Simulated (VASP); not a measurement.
# ScHg (Pm-3m) in VASP: further runs, part 2 of 3

VASP 6.6.1. Earlier steps stand in the parts before.

## (4) Electric field gradients, PBEsol

This run uses another cell than the first one, of 21.07 Å³/atom.

Contents of INCAR:

```
ALGO = Normal
EDIFF = 1E-8
ENCUT = 520
GGA = PS
ISIF = 2
ISMEAR = -1
LASPH = T
LCHARG = F
LEFG = T
LREAL = F
LWAVE = F
NBANDS = 18
NELM = 100
PREC = Accurate
SIGMA = 0.08
```

Contents of KPOINTS:

```
k-points
0
Gamma
  12 12 12
```

Contents of POSCAR:

```
ScHg
1.0
    3.4800000000      0.0000000000      0.0000000000
    0.0000000000      3.4800000000      0.0000000000
    0.0000000000      0.0000000000      3.4800000000
Sc Hg
1 1
Direct
    0.5000000000      0.5000000000      0.5000000000
    0.0000000000      0.0000000000      0.0000000000
```

Potentials or basis: VASP PAW PBE potentials, release 64 (Sc_sv, Hg).

Command:

```console
cat potpaw_PBE.64/Sc_sv/POTCAR potpaw_PBE.64/Hg/POTCAR > POTCAR
mpirun -np 1 vasp_std > vasp.out
```

OUTCAR:

```text
EDIFF = 1E-8
   ENCUT = 520
   GGA = PS
   ISIF = 2
   ISMEAR = -1
   LASPH = T
   LREAL = F
   NELM = 100
   PREC = Accurate

 ion  position               nearest neighbor table
   1  0.500  0.500  0.500-   2 3.01   2 3.01   2 3.01   2 3.01   2 3.01   2 3.01   2 3.01   2 3.01

   2  0.000  0.000  0.000-   1 3.01   1 3.01   1 3.01   1 3.01   1 3.01   1 3.01   1 3.01   1 3.01

  LATTYP: Found a simple cubic cell.
 ALAT       =     3.4800000000

  Lattice vectors:

 A1 = (   3.4800000000,   0.0000000000,   0.0000000000)
 A2 = (   0.0000000000,   3.4800000000,   0.0000000000)
 A3 = (   0.0000000000,   0.0000000000,   3.4800000000)

Analysis of symmetry for initial positions (statically):
=====================================================================
 Subroutine PRICEL returns:
 Original cell was already a primitive cell.

 Routine SETGRP: Setting up the symmetry group for a
 simple cubic supercell.

 Subroutine GETGRP returns: Found 48 space group operations
 (whereof 48 operations were pure point group operations)
 out of a pool of 48 trial point group operations.

The static configuration has the point symmetry O_h .

Analysis of symmetry for dynamics (positions and initial velocities):
=====================================================================
 Subroutine PRICEL returns:
 Original cell was already a primitive cell.

 Routine SETGRP: Setting up the symmetry group for a
 simple cubic supercell.

 Subroutine GETGRP returns: Found 48 space group operations
 (whereof 48 operations were pure point group operations)
 out of a pool of 48 trial point group operations.

The dynamic configuration has the point symmetry O_h .

[... 157 lines left out ...]
      3     -24.0967      2.00000
      4     -24.0967      2.00000
      5      -4.2010      2.00000
      6      -3.5702      2.00000
[... 481 lines left out ...]
      5      -3.4607      2.00000
      6      -3.3874      2.00000
[... 10 lines left out ...]
     17       9.1145      0.00000
     18      11.4021      0.00000

 [... further k-points ...]

------------------------ aborting loop because EDIFF is reached ----------------------------------------

  FORCE on cell =-STRESS in cart. coord.  units (eV):
  Direction    XX          YY          ZZ          XY          YZ          ZX
  --------------------------------------------------------------------------------------
  -------------------------------------------------------------------------------------
  Total       -0.1988244     -0.1988244     -0.1988244      0.0000000      0.0000000      0.0000000
  in kB       -7.5586215     -7.5586215     -7.5586215      0.0000000      0.0000000      0.0000000
  external PRESSURE =      -7.5586215 kB  Pullay stress =       0.0000000 kB

 VOLUME and BASIS-vectors are now :
 -----------------------------------------------------------------------------
  energy-cutoff  :      520.00
  volume of cell :       42.14
      direct lattice vectors                 reciprocal lattice vectors
     3.480000000  0.000000000  0.000000000     0.287356322  0.000000000  0.000000000
     0.000000000  3.480000000  0.000000000     0.000000000  0.287356322  0.000000000
     0.000000000  0.000000000  3.480000000     0.000000000  0.000000000  0.287356322

 POSITION                                       TOTAL-FORCE (eV/Angst)
 -----------------------------------------------------------------------------------
      1.74000      1.74000      1.74000         0.000000      0.000000      0.000000
      0.00000      0.00000      0.00000         0.000000      0.000000      0.000000
 -----------------------------------------------------------------------------------
    total drift:                                0.000000      0.000000      0.000000

  FREE ENERGIE OF THE ION-ELECTRON SYSTEM (eV)
  ---------------------------------------------------
  free  energy   TOTEN  =        -8.2778270016 eV

  energy  without entropy=       -8.2325637597  energy(sigma->0) =       -8.25519538

 Electric field gradients (V/A^2)
---------------------------------------------------------------------
 ion       V_xx      V_yy      V_zz      V_xy      V_xz      V_yz
---------------------------------------------------------------------
   1       0.000     0.000     0.000    -0.000    -0.000     0.000
   2      -0.000    -0.000     0.000     0.000    -0.000    -0.000
---------------------------------------------------------------------

 Electric field gradients after diagonalization (V/A^2)
 (convention: |V_zz| > |V_xx| > |V_yy|)
----------------------------------------------------------------------
 ion       V_xx      V_yy      V_zz     asymmetry (V_yy - V_xx)/ V_zz
----------------------------------------------------------------------
   1       0.000     0.000     0.000      -0.593
   2      -0.000    -0.000     0.000       0.299
----------------------------------------------------------------------

           NMR quadrupolar parameters

 Cq : quadrupolar parameter    Cq=e*Q*V_zz/h
 eta: asymmetry parameters     (V_yy - V_xx)/ V_zz
 Q  : nuclear electric quadrupole moment in mb (millibarn)
----------------------------------------------------------------------
 ion       Cq(MHz)       eta       Q (mb)
----------------------------------------------------------------------
   1       0.000      -0.593       1.000
   2       0.000       0.299       1.000
----------------------------------------------------------------------
```

stdout:

```text
POSCAR found type information on POSCAR ScHg
 POSCAR found :  2 types and       2 ions
 scaLAPACK will be used
 -----------------------------------------------------------------------------
|                                                                             |
|                                                                             |
|     You enforced a specific xc type in the INCAR file but a different       |
|     I HOPE YOU KNOW WHAT YOU ARE DOING!                                     |
|                                                                             |
 -----------------------------------------------------------------------------

 LDA part: xc-table for (Slater+PW92), standard interpolation
 POSCAR, INCAR and KPOINTS ok, starting setup
 FFT: planning ... GRIDC
 FFT: planning ... GRID_SOFT
 FFT: planning ... GRID
 WAVECAR not read
 entering main loop
ion   1

ion   2
```

It took 1.9 min on 1 thread of Intel Xeon 8259CL, shared host; peak memory 0.21 GiB.

What came out:

```
Free energy                             : -8.2778 eV
Pressure                                : -0.8 GPa
Band gap on the k mesh                  : zero (an odd number of electrons rules out a gap without spin polarisation)
Largest electric field gradient by atom : under 0.05 V/Å² on every atom
```

Caveat: the PAW data sets were made with another functional, which shifts forces and pressure a little; spin-orbit coupling is left out, which moves the levels of the heavy elements.

## (5) Electric field gradients, PBEsol

This run uses another cell than the first one, of 21.07 Å³/atom.

Contents of INCAR:

```
SYSTEM = ScHg
PREC = Accurate
ENCUT = 520
EDIFF = 1E-8
ISMEAR = -1
SIGMA = 0.08
LREAL = .FALSE.
LASPH = .TRUE.
NELM = 60
ALGO = Normal
ISIF = 2
LWAVE = .FALSE.
LCHARG = .FALSE.
GGA = PS
LEFG = .TRUE.
NBANDS = 18
```

Contents of KPOINTS:

```
Automatic mesh
0
G
  12 12 12
  0 0 0
```

POSCAR is that of step 4.

Potentials or basis: VASP PAW PBE potentials, release 64 (Sc_sv, Hg).

Command:

```console
cat potpaw_PBE.64/Sc_sv/POTCAR potpaw_PBE.64/Hg/POTCAR > POTCAR
mpirun -np 1 vasp_std > vasp.out
```

OUTCAR:

```text
SYSTEM = ScHg
   PREC = Accurate
   ENCUT = 520
   EDIFF = 1E-8
   ISMEAR = -1
   LREAL = .FALSE.
   LASPH = .TRUE.
   NELM = 60
   ISIF = 2
   GGA = PS

 ion  position               nearest neighbor table
   1  0.500  0.500  0.500-   2 3.01   2 3.01   2 3.01   2 3.01   2 3.01   2 3.01   2 3.01   2 3.01

   2  0.000  0.000  0.000-   1 3.01   1 3.01   1 3.01   1 3.01   1 3.01   1 3.01   1 3.01   1 3.01

  LATTYP: Found a simple cubic cell.
 ALAT       =     3.4800000000

  Lattice vectors:

 A1 = (   3.4800000000,   0.0000000000,   0.0000000000)
 A2 = (   0.0000000000,   3.4800000000,   0.0000000000)
 A3 = (   0.0000000000,   0.0000000000,   3.4800000000)

Analysis of symmetry for initial positions (statically):
=====================================================================
 Subroutine PRICEL returns:
 Original cell was already a primitive cell.

 Routine SETGRP: Setting up the symmetry group for a
 simple cubic supercell.

 Subroutine GETGRP returns: Found 48 space group operations
 (whereof 48 operations were pure point group operations)
 out of a pool of 48 trial point group operations.

The static configuration has the point symmetry O_h .

Analysis of symmetry for dynamics (positions and initial velocities):
=====================================================================
 Subroutine PRICEL returns:
 Original cell was already a primitive cell.

 Routine SETGRP: Setting up the symmetry group for a
 simple cubic supercell.

 Subroutine GETGRP returns: Found 48 space group operations
 (whereof 48 operations were pure point group operations)
 out of a pool of 48 trial point group operations.

The dynamic configuration has the point symmetry O_h .

 Subroutine INISYM returns: Found 48 space group operations
 (whereof 48 operations are pure point group operations),
 and found     1 'primitive' translations

----------------------------------------------------------------------------------------

                                     Primitive cell

  volume of cell :      42.1442

  direct lattice vectors                    reciprocal lattice vectors
     3.480000000  0.000000000  0.000000000     0.287356322  0.000000000  0.000000000
     0.000000000  3.480000000  0.000000000     0.000000000  0.287356322  0.000000000
     0.000000000  0.000000000  3.480000000     0.000000000  0.000000000  0.287356322

  length of vectors
     3.480000000  3.480000000  3.480000000     0.287356322  0.287356322  0.287356322

  position of ions in fractional coordinates (direct lattice)
     0.500000000  0.500000000  0.500000000
     0.000000000  0.000000000  0.000000000

  ion indices of the primitive-cell ions
   primitive index   ion index
                 1           1
                 2           2

----------------------------------------------------------------------------------------

 KPOINTS: Automatic mesh

Automatic generation of k-mesh.
 Grid dimensions read from file:
 generate k-points for:   12   12   12

[... 70 lines left out ...]
   ISYM   =      2    0-nonsym 1-usesym 2-fastsym
   POTIM  = 0.5000    time-step for ionic-motion
   TEBEG  =    0.0;   TEEND  =   0.0 temperature during run
   PSTRESS=    0.0 pullay stress
   NELECT =      23.0000    total number of electrons
   NUPDOWN=      -1.0000    fix difference up-down
   EMIN   =  10.00;   EMAX   =-10.00  energy-range for DOS
   EFERMI =   0.00;   METHOD = LEGACY
   ISMEAR =    -1;   SIGMA  =   0.08  broadening in eV -4-tet -1-fermi 0-gaus
   EFERMI_NEDOS =   21; number of points for ismear=-14 and -15
   IALGO  =     38    algorithm
   IMIX   =      4    mixing-type and parameters
     AMIX     =   0.40;   BMIX     =  1.00
     AMIX_MAG =   1.60;   BMIX_MAG =  1.00
  volume/ion in A,a.u.               =      21.07       142.20
  Fermi-wavevector in a.u.,A,eV,Ry     =   1.337842  2.528155 24.352000  1.789822
  Thomas-Fermi vector in A             =   2.466359
   LORBIT       =      0    0 simple, 1 ext, 2 COOP (PROOUT), +10 PAW based schemes
   GGA     = PS    functional components
   LHFCALC =     F    Hartree Fock is set to
   AEXX    =    0.0000 exact exchange contribution
   IVDW    =     0    specifies the selected vdW correction
   LEPSILON=     F    determine dielectric tensor
   LRPA    =     F    only Hartree local field effects (RPA)
 non-spin polarized calculation
  energy-cutoff  :      520.00
  volume of cell :       42.14
 maximum number of plane-waves:      1157
 NGX is ok and might be reduce to    28
   NGX = 13   NGY = 13   NGZ = 13

 number of electron      22.9999996 magnetization

 Free energy of the ion-electron system (eV)
  ---------------------------------------------------
  ext. energy  EPLUGINS =         0.00000000
  ---------------------------------------------------
  free energy    TOTEN  =        -8.27782700 eV

  energy without entropy =       -8.23256376  energy(sigma->0) =       -8.25519538

 E-fermi :   4.4296     XC(G=0): -11.1774

 val. band max:        4.4270139753   @ k =   0.5000   0.2500   0.1667
 cond. band min:       4.4423983267   @ k =   0.4167   0.0000   0.0000
 fundamental gap:      0.0153843514
 Fermi energy:         4.4295893702

 k-point     1 :       0.0000    0.0000    0.0000
  band No.  band energies     occupation
      1     -45.4367      2.00000
      2     -24.0967      2.00000
      3     -24.0967      2.00000
      4     -24.0967      2.00000
      5      -4.2010      2.00000
      6      -3.5702      2.00000
[... 481 lines left out ...]
      5      -3.4607      2.00000
      6      -3.3874      2.00000
[... 10 lines left out ...]
     17       9.1145      0.00000
     18      11.4021      0.00000

 [... further k-points ...]

------------------------ aborting loop because EDIFF is reached ----------------------------------------

  FORCE on cell =-STRESS in cart. coord.  units (eV):
  Direction    XX          YY          ZZ          XY          YZ          ZX
  --------------------------------------------------------------------------------------
  -------------------------------------------------------------------------------------
  Total       -0.1988244     -0.1988244     -0.1988244      0.0000000      0.0000000      0.0000000
  in kB       -7.5586215     -7.5586215     -7.5586215      0.0000000      0.0000000      0.0000000
  external PRESSURE =      -7.5586215 kB  Pullay stress =       0.0000000 kB

 VOLUME and BASIS-vectors are now :
 -----------------------------------------------------------------------------
  energy-cutoff  :      520.00
  volume of cell :       42.14
      direct lattice vectors                 reciprocal lattice vectors
     3.480000000  0.000000000  0.000000000     0.287356322  0.000000000  0.000000000
     0.000000000  3.480000000  0.000000000     0.000000000  0.287356322  0.000000000
     0.000000000  0.000000000  3.480000000     0.000000000  0.000000000  0.287356322

 POSITION                                       TOTAL-FORCE (eV/Angst)
 -----------------------------------------------------------------------------------
      1.74000      1.74000      1.74000         0.000000      0.000000      0.000000
      0.00000      0.00000      0.00000         0.000000      0.000000      0.000000
 -----------------------------------------------------------------------------------
    total drift:                                0.000000      0.000000      0.000000

  FREE ENERGIE OF THE ION-ELECTRON SYSTEM (eV)
  ---------------------------------------------------
  free  energy   TOTEN  =        -8.2778270016 eV

  energy  without entropy=       -8.2325637597  energy(sigma->0) =       -8.25519538

 Electric field gradients (V/A^2)
---------------------------------------------------------------------
 ion       V_xx      V_yy      V_zz      V_xy      V_xz      V_yz
---------------------------------------------------------------------
   1       0.000     0.000     0.000    -0.000    -0.000     0.000
   2      -0.000    -0.000     0.000     0.000    -0.000    -0.000
---------------------------------------------------------------------

 Electric field gradients after diagonalization (V/A^2)
 (convention: |V_zz| > |V_xx| > |V_yy|)
----------------------------------------------------------------------
 ion       V_xx      V_yy      V_zz     asymmetry (V_yy - V_xx)/ V_zz
----------------------------------------------------------------------
   1       0.000     0.000     0.000      -0.593
   2      -0.000    -0.000     0.000       0.299
----------------------------------------------------------------------

           NMR quadrupolar parameters

 Cq : quadrupolar parameter    Cq=e*Q*V_zz/h
 eta: asymmetry parameters     (V_yy - V_xx)/ V_zz
 Q  : nuclear electric quadrupole moment in mb (millibarn)
----------------------------------------------------------------------
 ion       Cq(MHz)       eta       Q (mb)
----------------------------------------------------------------------
   1       0.000      -0.593       1.000
   2       0.000       0.299       1.000
----------------------------------------------------------------------
```

OSZICAR:

```text
N       E                     dE             d eps       ncg     rms          rms(c)
DAV:   1     0.246340902965E+03    0.24634E+03   -0.11951E+04  3080   0.133E+03
DAV:   2     0.175097111874E+01   -0.24459E+03   -0.23870E+03  3056   0.413E+02
DAV:   3    -0.921792089458E+01   -0.10969E+02   -0.10731E+02  4040   0.105E+02
DAV:   4    -0.939666742875E+01   -0.17875E+00   -0.17827E+00  4058   0.136E+01
DAV:   5    -0.939896783276E+01   -0.23004E-02   -0.23003E-02  3934   0.133E+00    0.734E+00
DAV:   6    -0.838205360318E+01    0.10169E+01   -0.22221E+00  3954   0.168E+01    0.291E+00
DAV:   7    -0.828676638663E+01    0.95287E-01   -0.32252E-01  3986   0.554E+00    0.181E+00
DAV:   8    -0.827866620719E+01    0.81002E-02   -0.16182E-02  3892   0.152E+00    0.442E-01
DAV:   9    -0.827787425668E+01    0.79195E-03   -0.35020E-03  4236   0.581E-01    0.694E-02
DAV:  10    -0.827783493986E+01    0.39317E-04   -0.81419E-04  3940   0.321E-01    0.393E-02
DAV:  11    -0.827782778092E+01    0.71589E-05   -0.10556E-04  3890   0.122E-01    0.144E-02
DAV:  12    -0.827782704542E+01    0.73551E-06   -0.31004E-06  4104   0.198E-02    0.457E-03
DAV:  13    -0.827782696339E+01    0.82030E-07   -0.24096E-07  4042   0.552E-03    0.511E-04
DAV:  14    -0.827782700910E+01   -0.45711E-07   -0.42618E-08  3352   0.196E-03    0.877E-05
DAV:  15    -0.827782700159E+01    0.75038E-08   -0.15322E-09  1640   0.576E-04
   1 F= -.82778270E+01 E0= -.82551954E+01  d E =-.452632E-01
```

Run time: 1.9 min. Hardware: 1 thread of Intel Xeon 8259CL, shared host; peak memory 0.21 GiB.

Results:

| Quantity | Value |
| --- | --- |
| Free energy | -8.2778 eV |
| Pressure | -0.8 GPa |
| Band gap on the k mesh | zero (an odd number of electrons rules out a gap without spin polarisation) |
| Largest electric field gradient by atom | under 0.05 V/Å² on every atom |

Caveat: the PAW data sets were made with another functional, which shifts forces and pressure a little; spin-orbit coupling is left out, which moves the levels of the heavy elements.

(Continued in part 3 of 3.)

The gap in the log of VASP goes by the Fermi energy; the results here count the filled bands.